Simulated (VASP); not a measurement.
# Ti3Sn (Fm-3m) in VASP: further runs

One crystal, Ti3Sn, is run at these levels: PBEsol+D3(BJ); tasks: single point.

All numbers are computed with VASP 6.6.1; they aren't measurements. Logs are shortened: lines on timing, memory, paths and dates and some standing lists are left out, and cuts for length are marked.

## Step 1: The structure

The structure is cubic, space group Fm-3m (No. 225). The conventional cell has a = 6.610 Å, b = 6.610 Å, c = 6.610 Å, α = 90.00°, β = 90.00°, γ = 90.00°. Ti (site symmetry -43m) has 4 Ti at 2.86 Å and 4 Sn at 2.86 Å as nearest neighbours. Ti (site symmetry m-3m) is surrounded by 8 Ti at 2.86 Å. Sn (site symmetry m-3m) has 8 Ti at 2.86 Å as nearest neighbours.

Measurements of this composition are mostly on another form, of space group No. 194.

## Step 2: Single point, PBEsol+D3(BJ)

File INCAR:

```
SYSTEM = Ti3Sn
ALGO = Normal
EDIFF = 1E-6
ENCUT = 520
GGA = PS
ISIF = 2
ISMEAR = 1
IVDW = 12
LASPH = .True.
LCHARG = .False.
LREAL = .False.
LWAVE = .False.
NBANDS = 33
NELM = 80
PREC = Accurate
SIGMA = 0.15
```

File KPOINTS:

```
k-points
0
Gamma
  6 6 6
  0 0 0
```

File POSCAR:

```
Ti3Sn
1.0
    4.6742590000      0.0000000000      0.0000000000
    2.3371295000      4.0480270379      0.0000000000
    2.3371295000      1.3493423460      3.8165164919
Ti Sn
3 1
Direct
    0.7500000000      0.7500000000      0.7500000000
    0.2500000000      0.2500000000      0.2500000000
    0.0000000000      0.0000000000      0.0000000000
    0.5000000000      0.5000000000      0.5000000000
```

Potentials or basis: VASP PAW PBE potentials, release 64 (Ti_sv, Sn_d).

Command:

```console
$ cat potpaw_PBE.64/Ti_sv/POTCAR potpaw_PBE.64/Sn_d/POTCAR > POTCAR
$ mpirun -np 1 vasp_std > vasp.out
```

OUTCAR:

```text
SYSTEM = Ti3Sn
   EDIFF = 1E-6
   ENCUT = 520
   GGA = PS
   ISIF = 2
   ISMEAR = 1
   IVDW = 12
   LASPH = .True.
   LREAL = .False.
   NELM = 80
   PREC = Accurate
 IVDW          = 12

 ion  position               nearest neighbor table
   1  0.750  0.750  0.750-   3 2.86   4 2.86   4 2.86   3 2.86   3 2.86   4 2.86   4 2.86   3 2.86

   2  0.250  0.250  0.250-   3 2.86   4 2.86   3 2.86   4 2.86   4 2.86   3 2.86   3 2.86   4 2.86

   3  0.000  0.000  0.000-   1 2.86   2 2.86   1 2.86   2 2.86   2 2.86   1 2.86   1 2.86   2 2.86
                             4 3.31   4 3.31   4 3.31   4 3.31   4 3.31   4 3.31
   4  0.500  0.500  0.500-   1 2.86   2 2.86   2 2.86   1 2.86   1 2.86   2 2.86   2 2.86   1 2.86
                             3 3.31   3 3.31   3 3.31   3 3.31   3 3.31   3 3.31

  LATTYP: Found a face centered cubic cell.
 ALAT       =     6.6104004719

  Lattice vectors:

 A1 = (   4.6742590000,   0.0000000000,   0.0000000000)
 A2 = (   2.3371295000,   4.0480270379,   0.0000000000)
 A3 = (   2.3371295000,   1.3493423460,   3.8165164919)

Analysis of symmetry for initial positions (statically):
=====================================================================
 Subroutine PRICEL returns:
 Original cell was already a primitive cell.

 Routine SETGRP: Setting up the symmetry group for a
 face centered cubic supercell.

 Subroutine GETGRP returns: Found 48 space group operations
 (whereof 48 operations were pure point group operations)
 out of a pool of 48 trial point group operations.

The static configuration has the point symmetry O_h .

Analysis of symmetry for dynamics (positions and initial velocities):
=====================================================================
 Subroutine PRICEL returns:
 Original cell was already a primitive cell.

 Routine SETGRP: Setting up the symmetry group for a
 face centered cubic supercell.

 Subroutine GETGRP returns: Found 48 space group operations
 (whereof 48 operations were pure point group operations)
 out of a pool of 48 trial point group operations.

The dynamic configuration has the point symmetry O_h .

 Subroutine INISYM returns: Found 48 space group operations
 (whereof 48 operations are pure point group operations),
 and found     1 'primitive' translations

----------------------------------------------------------------------------------------

[... 86 lines left out ...]
   NELM   =     80;   NELMIN=  2; NELMDL= -5     # of ELM steps
   EDIFF  = 0.1E-05   stopping-criterion for ELM
   LREAL  =      F    real-space projection
   EDIFFG = 0.1E-04   stopping-criterion for IOM
   NSW    =      0    number of steps for IOM
   IBRION =     -1    ionic relax: 0-MD 1-quasi-New 2-CG
   NFREE  =      0    steps in history (QN), initial steepest desc. (CG)
   ISIF   =      2    stress and relaxation
   ISYM   =      2    0-nonsym 1-usesym 2-fastsym
   POTIM  = 0.5000    time-step for ionic-motion
   TEBEG  =    0.0;   TEEND  =   0.0 temperature during run
   PSTRESS=    0.0 pullay stress
   NELECT =      50.0000    total number of electrons
   NUPDOWN=      -1.0000    fix difference up-down
   EMIN   =  10.00;   EMAX   =-10.00  energy-range for DOS
   EFERMI =   0.00;   METHOD = LEGACY
   ISMEAR =     1;   SIGMA  =   0.15  broadening in eV -4-tet -1-fermi 0-gaus
   EFERMI_NEDOS =   21; number of points for ismear=-14 and -15
   IALGO  =     38    algorithm
   IMIX   =      4    mixing-type and parameters
     AMIX     =   0.40;   BMIX     =  1.00
     AMIX_MAG =   1.60;   BMIX_MAG =  1.00
  volume/ion in A,a.u.               =      18.05       121.83
  Fermi-wavevector in a.u.,A,eV,Ry     =   1.448295  2.736881 28.539018  2.097559
  Thomas-Fermi vector in A             =   2.566152
   LORBIT       =      0    0 simple, 1 ext, 2 COOP (PROOUT), +10 PAW based schemes
   GGA     = PS    functional components
   LHFCALC =     F    Hartree Fock is set to
   AEXX    =    0.0000 exact exchange contribution
   IVDW    =    12    specifies the selected vdW correction
   LEPSILON=     F    determine dielectric tensor
   LRPA    =     F    only Hartree local field effects (RPA)
 non-spin polarized calculation
 Methfessel and Paxton  Order N= 1 SIGMA  =   0.15
  energy-cutoff  :      520.00
  volume of cell :       72.21
 maximum number of plane-waves:      1964
   NGX = 17   NGY = 17   NGZ = 17

 number of electron      49.9999985 magnetization

 Free energy of the ion-electron system (eV)
  ---------------------------------------------------
  ext. energy  EPLUGINS =         0.00000000
  ---------------------------------------------------
  free energy    TOTEN  =       -30.11176427 eV

  energy without entropy =      -30.10170613  energy(sigma->0) =      -30.10841155

 E-fermi :   9.1334     XC(G=0): -11.7304

 val. band max:        9.1014953678   @ k =  -0.3333   0.5000   0.1667
 cond. band min:       9.1497384871   @ k =  -0.1667   0.1667  -0.0000
 fundamental gap:      0.0482431193
 Fermi energy:         9.1333566498

 k-point     1 :       0.0000    0.0000    0.0000
  band No.  band energies     occupation
      1     -47.3751      2.00000
      2     -47.3359      2.00000
      3     -46.9714      2.00000
      4     -23.7769      2.00000
      5     -23.7769      2.00000
      6     -23.7769      2.00000
[... 565 lines left out ...]
     32      11.3835     -0.00000
     33      11.6377     -0.00000

------------------------ aborting loop because EDIFF is reached ----------------------------------------

 Edisp (eV)   -2.31883

 E8    (eV) :    -1.6268

  FORCE on cell =-STRESS in cart. coord.  units (eV):
  Direction    XX          YY          ZZ          XY          YZ          ZX
  --------------------------------------------------------------------------------------
  -------------------------------------------------------------------------------------
  Total      -4.78177    -4.78177    -4.78177    -0.00000    -0.00000    -0.00000
  in kB    -106.09028  -106.09028  -106.09028    -0.00000    -0.00000    -0.00000
  external pressure =     -106.09 kB  Pullay stress =        0.00 kB

 VOLUME and BASIS-vectors are now :
 -----------------------------------------------------------------------------
  energy-cutoff  :      520.00
  volume of cell :       72.21
      direct lattice vectors                 reciprocal lattice vectors
     4.674259000  0.000000000  0.000000000     0.213937653 -0.123516962 -0.087339681
     2.337129500  4.048027038  0.000000000     0.000000000  0.247033923 -0.087339681
     2.337129500  1.349342346  3.816516492     0.000000000  0.000000000  0.262019043

 POSITION                                       TOTAL-FORCE (eV/Angst)
 -----------------------------------------------------------------------------------
      7.01139      4.04803      2.86239        -0.000000      0.000000     -0.000000
      2.33713      1.34934      0.95413         0.000000     -0.000000      0.000000
      0.00000      0.00000      0.00000        -0.000000     -0.000000      0.000000
      4.67426      2.69868      1.90826        -0.000000     -0.000000      0.000000
 -----------------------------------------------------------------------------------
    total drift:                                0.000000      0.000000      0.000000

  FREE ENERGIE OF THE ION-ELECTRON SYSTEM (eV)
  ---------------------------------------------------
  free  energy   TOTEN  =       -32.4305909663 eV

  energy  without entropy=      -32.4205328287  energy(sigma->0) =      -32.42723825
```

OSZICAR:

```text
N       E                     dE             d eps       ncg     rms          rms(c)
DAV:   1     0.597574755923E+03    0.59757E+03   -0.24971E+04  1056   0.212E+03
DAV:   2     0.438707280041E+02   -0.55370E+03   -0.54293E+03  1056   0.582E+02
DAV:   3    -0.246444929106E+02   -0.68515E+02   -0.66170E+02  1435   0.185E+02
DAV:   4    -0.333947401690E+02   -0.87502E+01   -0.85520E+01  1595   0.535E+01
DAV:   5    -0.337819847977E+02   -0.38724E+00   -0.38677E+00  1590   0.107E+01    0.155E+01
DAV:   6    -0.301087834960E+02    0.36732E+01   -0.18432E+01  1392   0.317E+01    0.335E+00
DAV:   7    -0.301832803205E+02   -0.74497E-01   -0.16137E+00  1535   0.104E+01    0.347E+00
DAV:   8    -0.301152631508E+02    0.68017E-01   -0.41439E-01  1510   0.696E+00    0.222E+00
DAV:   9    -0.301142929285E+02    0.97022E-03   -0.20435E-01  1405   0.424E+00    0.399E-01
DAV:  10    -0.301110169679E+02    0.32760E-02   -0.44724E-02  1444   0.192E+00    0.251E-01
DAV:  11    -0.301116822010E+02   -0.66523E-03   -0.57083E-03  1446   0.594E-01    0.670E-02
DAV:  12    -0.301117684170E+02   -0.86216E-04   -0.31838E-04  1631   0.151E-01    0.293E-02
DAV:  13    -0.301117628229E+02    0.55941E-05   -0.59543E-05  1470   0.585E-02    0.484E-03
DAV:  14    -0.301117639032E+02   -0.10803E-05   -0.44788E-06  1322   0.123E-02    0.246E-03
DAV:  15    -0.301117642671E+02   -0.36385E-06   -0.30380E-07   920   0.516E-03
   1 F= -.32430591E+02 E0= -.32427238E+02  d E =-.100581E-01
```

stdout:

```text
POSCAR found type information on POSCAR TiSn
 POSCAR found :  2 types and       4 ions
 scaLAPACK will be used
 -----------------------------------------------------------------------------
|                                                                             |
|                                                                             |
|     You enforced a specific xc type in the INCAR file but a different       |
|     I HOPE YOU KNOW WHAT YOU ARE DOING!                                     |
|                                                                             |
 -----------------------------------------------------------------------------

 LDA part: xc-table for (Slater+PW92), standard interpolation
 POSCAR, INCAR and KPOINTS ok, starting setup
 FFT: planning ... GRIDC
 FFT: planning ... GRID_SOFT
 FFT: planning ... GRID
 WAVECAR not read
 entering main loop
```

It took 27 s on 1 thread of Intel Xeon Platinum 8559C (Emerald Rapids), shared host; peak memory 0.22 GiB.

Results:

- Free energy: -32.4306 eV
- Pressure: -10.6 GPa
- Band gap on the k mesh: none (metal or under the smearing width)
- Dispersion energy per atom: -0.580 eV

Caveat: the PAW data sets were made with another functional, which shifts forces and pressure a little; pairwise dispersion overbinds metals, which lowers pressure and volume.

## Step 3: Single point, PBEsol+D3(BJ)

File INCAR:

```
ALGO = Normal
EDIFF = 1E-6
ENCUT = 520
GGA = PS
ISIF = 2
ISMEAR = 1
IVDW = 12
LASPH = True
LCHARG = False
LREAL = False
LWAVE = False
NBANDS = 33
NELM = 80
PREC = Accurate
SIGMA = 0.15
```

File KPOINTS:

```
k-points
0
Gamma
  6 6 6
```

POSCAR is that of step 2.

Potentials or basis: VASP PAW PBE potentials, release 64 (Ti_sv, Sn_d).

Command:

```console
$ cat potpaw_PBE.64/Ti_sv/POTCAR potpaw_PBE.64/Sn_d/POTCAR > POTCAR
$ mpirun -np 1 vasp_std > vasp.out
```

Wall time 28 s (1 thread of Intel Xeon Platinum 8559C (Emerald Rapids), shared host); peak memory 0.22 GiB.

The run converged. Its results:

```
Free energy                : -32.4306 eV
Pressure                   : -10.6 GPa
Band gap on the k mesh     : none (metal or under the smearing width)
Dispersion energy per atom : -0.580 eV
```

Levels at points of the mesh, in eV from the Fermi level:
| k point | band 22 | band 23 | band 24 | band 25 | band 26 | band 27 | band 28 | band 29 |
| --- | --- | --- | --- | --- | --- | --- | --- | --- |
| (0.00, 0.00, 0.00) | -1.53 | -1.53 | -0.05 | -0.05 | -0.05 | 1.92 | 2.08 | 2.08 |
| (0.50, 0.00, 0.00) | -0.56 | -0.43 | -0.43 | -0.17 | -0.17 | 0.54 | 0.90 | 0.90 |
| (0.50, 0.50, 0.00) | -1.82 | -1.82 | -0.32 | -0.12 | -0.12 | 0.85 | 0.85 | 1.14 |

Caveat: the PAW data sets were made with another functional, which shifts forces and pressure a little; pairwise dispersion overbinds metals, which lowers pressure and volume.
